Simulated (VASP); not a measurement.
# Ga: accuracy against cost in the plane-wave cutoff and smearing, part 4 of 4

Aim: find what the plane-wave cutoff and smearing change for Ga, and what they cost. The atoms are off their equilibrium sites, so that forces can be compared too. The series runs use PBE. The atoms of the start are displaced at random from the sites of a Cmce cell.

VASP 6.6.1; PBE; plane waves and PAW (Ga_d).

Still holding for the runs below: The k-mesh is coarse for a metal.

So far. Step 20 (Smearing: ISMEAR = 2, SIGMA = 0.5): Against the run before the energy at zero width moves by -0.62 meV an atom and the pressure by -0.12 GPa, after 13 cycles in 9.6 s. The entropy term T·S comes to 0.05 meV an atom in size.

### Step 21. Smearing: ISMEAR = -5

Input file INCAR:

```
SYSTEM = Ga
PREC = Accurate
ENCUT = 400
EDIFF = 1E-06
NELM = 100
ISMEAR = -5
SIGMA = 0.05
LREAL = .FALSE.
ALGO = Normal
GGA = PE
NBANDS = 32
LORBIT = 11
LWAVE = .FALSE.
LCHARG = .FALSE.
KPAR = 4
ISIF = 2
```

Input file POSCAR:

```
Ga
1.0
    2.2553500000     -3.8224000000      0.0000000000
    2.2553500000      3.8224000000      0.0000000000
    0.0000000000      0.0000000000      4.5167000000
Ga
4
Direct
    0.8465760000      0.1461030000      0.9272390000
    0.3506210000      0.6505590000      0.5838890000
    0.1452230000      0.8364090000      0.0772870000
    0.6538620000      0.3430460000      0.4257730000
```

Input file KPOINTS:

```
Automatic mesh
0
Gamma
5 5 4
0 0 0
```

Potentials, in the order of the species: Ga_d (PBE family, release 64).

Command:

```console
mpirun -np 4 vasp_std
```

The program printed:

```text
[... set-up lines as in an earlier step ...]
 entering main loop
       N       E                     dE             d eps       ncg     rms          rms(c)
DAV:   1     0.327680787448E+03    0.32768E+03   -0.22457E+04  3328   0.266E+03
DAV:   2     0.254991531348E+02   -0.30218E+03   -0.29686E+03  3408   0.506E+02
DAV:   3    -0.107263848716E+02   -0.36226E+02   -0.36005E+02  3720   0.139E+02
DAV:   4    -0.116966358482E+02   -0.97025E+00   -0.96824E+00  3624   0.274E+01
[...]
DAV:  12    -0.116166163143E+02   -0.93818E-06   -0.13349E-05  5280   0.973E-02    0.150E-03
DAV:  13    -0.116166164706E+02   -0.15635E-06   -0.12493E-05  3424   0.385E-02    0.115E-03
DAV:  14    -0.116166155553E+02    0.91532E-06   -0.73398E-07  1808   0.215E-02
   1 F= -.11616616E+02 E0= -.11616616E+02  d E =0.000000E+00
 -----------------------------------------------------------------------------
|                                                                             |
|           W    W    AA    RRRRR   N    N  II  N    N   GGGG   !!!           |
|           W    W   A  A   R    R  NN   N  II  NN   N  G    G  !!!           |
|           W    W  A    A  R    R  N N  N  II  N N  N  G       !!!           |
|           W WW W  AAAAAA  RRRRR   N  N N  II  N  N N  G  GGG   !            |
|           WW  WW  A    A  R   R   N   NN  II  N   NN  G    G                |
|           W    W  A    A  R    R  N    N  II  N    N   GGGG   !!!           |
|                                                                             |
|     Tetrahedron method does not include variations of the Fermi             |
|     occupations, so forces and stress will be inaccurate. We suggest        |
|     using a different smearing scheme ISMEAR = 1 or 2 for metals in         |
|     relaxations.                                                            |
|                                                                             |
 -----------------------------------------------------------------------------
```

It took 10 s on 4 MPI ranks of Intel Xeon 6975P-C (Granite Rapids), shared host; peak memory 0.78 GiB.

OUTCAR, selected parts (step 21):

```text
  Total        0.1102065      2.2017502      0.7723958      0.0345395      0.0305617     -0.0560499
  in kB        2.2673393     45.2978211     15.8909236      0.7106010      0.6287635     -1.1531456
  external PRESSURE =      21.1520280 kB  Pullay stress =       0.0000000 kB

 POSITION                                       TOTAL-FORCE (eV/Angst)
 -----------------------------------------------------------------------------------
      2.23884     -2.67749      4.18806        -0.008771      0.549927     -0.139504
      2.25801      1.14648      2.63725        -0.004834      0.434332     -0.005208
      2.21392      2.64199      0.34908         0.050694     -0.553825      0.221941
      2.24838     -1.18806      1.92309        -0.037089     -0.430434     -0.077228
 -----------------------------------------------------------------------------------
    total drift:                               -0.000094     -0.000383     -0.001321

  FREE ENERGIE OF THE ION-ELECTRON SYSTEM (eV)
  ---------------------------------------------------
  free  energy   TOTEN  =       -11.6166155553 eV

  energy  without entropy=      -11.6166155553  energy(sigma->0) =      -11.61661556

[... 2 parts as in an earlier step ...]

[... 1 further part left out ...]
[key lines of the parts left out:]
E-fermi :   5.1046
```

With tetrahedra the forces and stress of a metal are not exact derivatives of the energy.

Against the first of the series the energy at zero width moves by +7.31 meV an atom and the pressure by +0.07 GPa, after 14 cycles in 10 s.

### Step 22. The smearing series as a table

This step: convergence of PBE results with the smearing; plane waves and PAW (VASP 6.6.1).

No new run; the numbers come from the runs before.

One cell and one 5×5×4 mesh. Free energy against width, by row:

```
Gaussian width σ (eV)  free energy less that at the narrowest width (meV/atom)
                 0.01                                                        0
                 0.05                                                    -0.17
                  0.1                                                    -0.65
                  0.2                                                     -2.1
                  0.5                                                   -11.02
```

Differences are taken from the run with ISMEAR = 0, SIGMA = 0.01. Results of the series, by row:

```
                 setting     status  energy less the reference (meV/atom)  pressure (GPa)  largest force difference (meV/Å)  SCF cycles  wall time (s)
ISMEAR = 0, SIGMA = 0.01  converged                                     0            2.05                                 0          14             10
ISMEAR = 0, SIGMA = 0.05  converged                              -0.00168           1.942                             18.65          13            9.4
 ISMEAR = 0, SIGMA = 0.1  converged                              -0.06298           1.896                             27.59          13            9.4
 ISMEAR = 0, SIGMA = 0.2  converged                               -0.4041           1.838                             31.53          13            9.4
 ISMEAR = 0, SIGMA = 0.5  converged                                0.5345           1.986                             32.88          13            9.6
ISMEAR = 2, SIGMA = 0.01  converged                               7.25e-5            2.05                             0.716          14             10
ISMEAR = 2, SIGMA = 0.05  converged                               0.00745           2.066                             7.118          14             10
 ISMEAR = 2, SIGMA = 0.1  converged                               0.01221           1.948                             19.77          13            9.2
 ISMEAR = 2, SIGMA = 0.2  converged                              -0.06948           1.904                              27.7          13            9.2
 ISMEAR = 2, SIGMA = 0.5  converged                                -0.687            1.78                             38.69          13            9.6
             ISMEAR = -5  converged                                 7.308           2.115                             31.22          14           10.2
```

### Step 23. Outcome

```json
{
 "plane-wave cutoff from which the energy stays within 10 meV/atom of the reference": "ENCUT = 280",
 "plane-wave cutoff from which the energy stays within 1 meV/atom of the reference": "ENCUT = 330",
 "plane-wave cutoff from which the pressure stays within 0.2 GPa of the reference": "ENCUT = 450",
 "spread of the pressure over the plane-wave cutoff": "219 GPa",
 "spread of the energy over the plane-wave cutoff": "2470 meV/atom",
 "spread of the pressure over the smearing": "0.335 GPa",
 "spread of the energy over the smearing": "7.99 meV/atom"
}
```

What this shows: From ENCUT = 330 on, the energy stays within 1 meV an atom of the reference, at 57 % of its time. The pressure holds within 0.2 GPa from ENCUT = 450 on. These cutoffs are 0.6 to 2 times the default of the data sets, about 280 eV; at the default the run is off by +2.6 meV an atom, -1.13 GPa, 2.1 meV/Å in forces, and at 1.3 times by +0.9 meV an atom, -0.39 GPa, 1.3 meV/Å in forces. Energy differences between like cells converge faster than these totals. The usual rule keeps the entropy term T·S under 1 meV an atom, which holds up to a width of 0.05 eV for Gaussian and 0.5 eV for second-order Methfessel-Paxton. That rule is made for Methfessel-Paxton; with the other schemes the zero-width estimate is the energy to use. Farthest in energy from the narrowest smearing lies ISMEAR = -5 (+7.3 meV an atom, +0.07 GPa, 31.2 meV/Å in forces). On a fixed mesh a narrow width is not the exact answer for a metal: it samples the Fermi surface more noisily. Differences are taken from the run with ENCUT = 570, which is itself not the exact limit. The runs at ENCUT = 170; ENCUT = 210; ENCUT = 250 are over 30 meV an atom or 2 GPa off and describe the material poorly.

[Lines on the potential files, build, host, timing and source positions are cut from VASP's logs without a mark.]

[Logs are printed without paths, hosts, clocks, repeated set-up lines and the standing remarks that a program may print on its own settings, such as how far it seeks lower states.]

[Hosts, paths, dates, database ids (printed as entryN), source tags and the programs' standing remarks are cut or masked in the printed files.]

[A measured line is paired with the nearest computed mode of its activity, which favours agreement.]

[In band tables of VASP the shares of atoms and orbitals are scaled to a sum of 1 inside the atoms' spheres.]
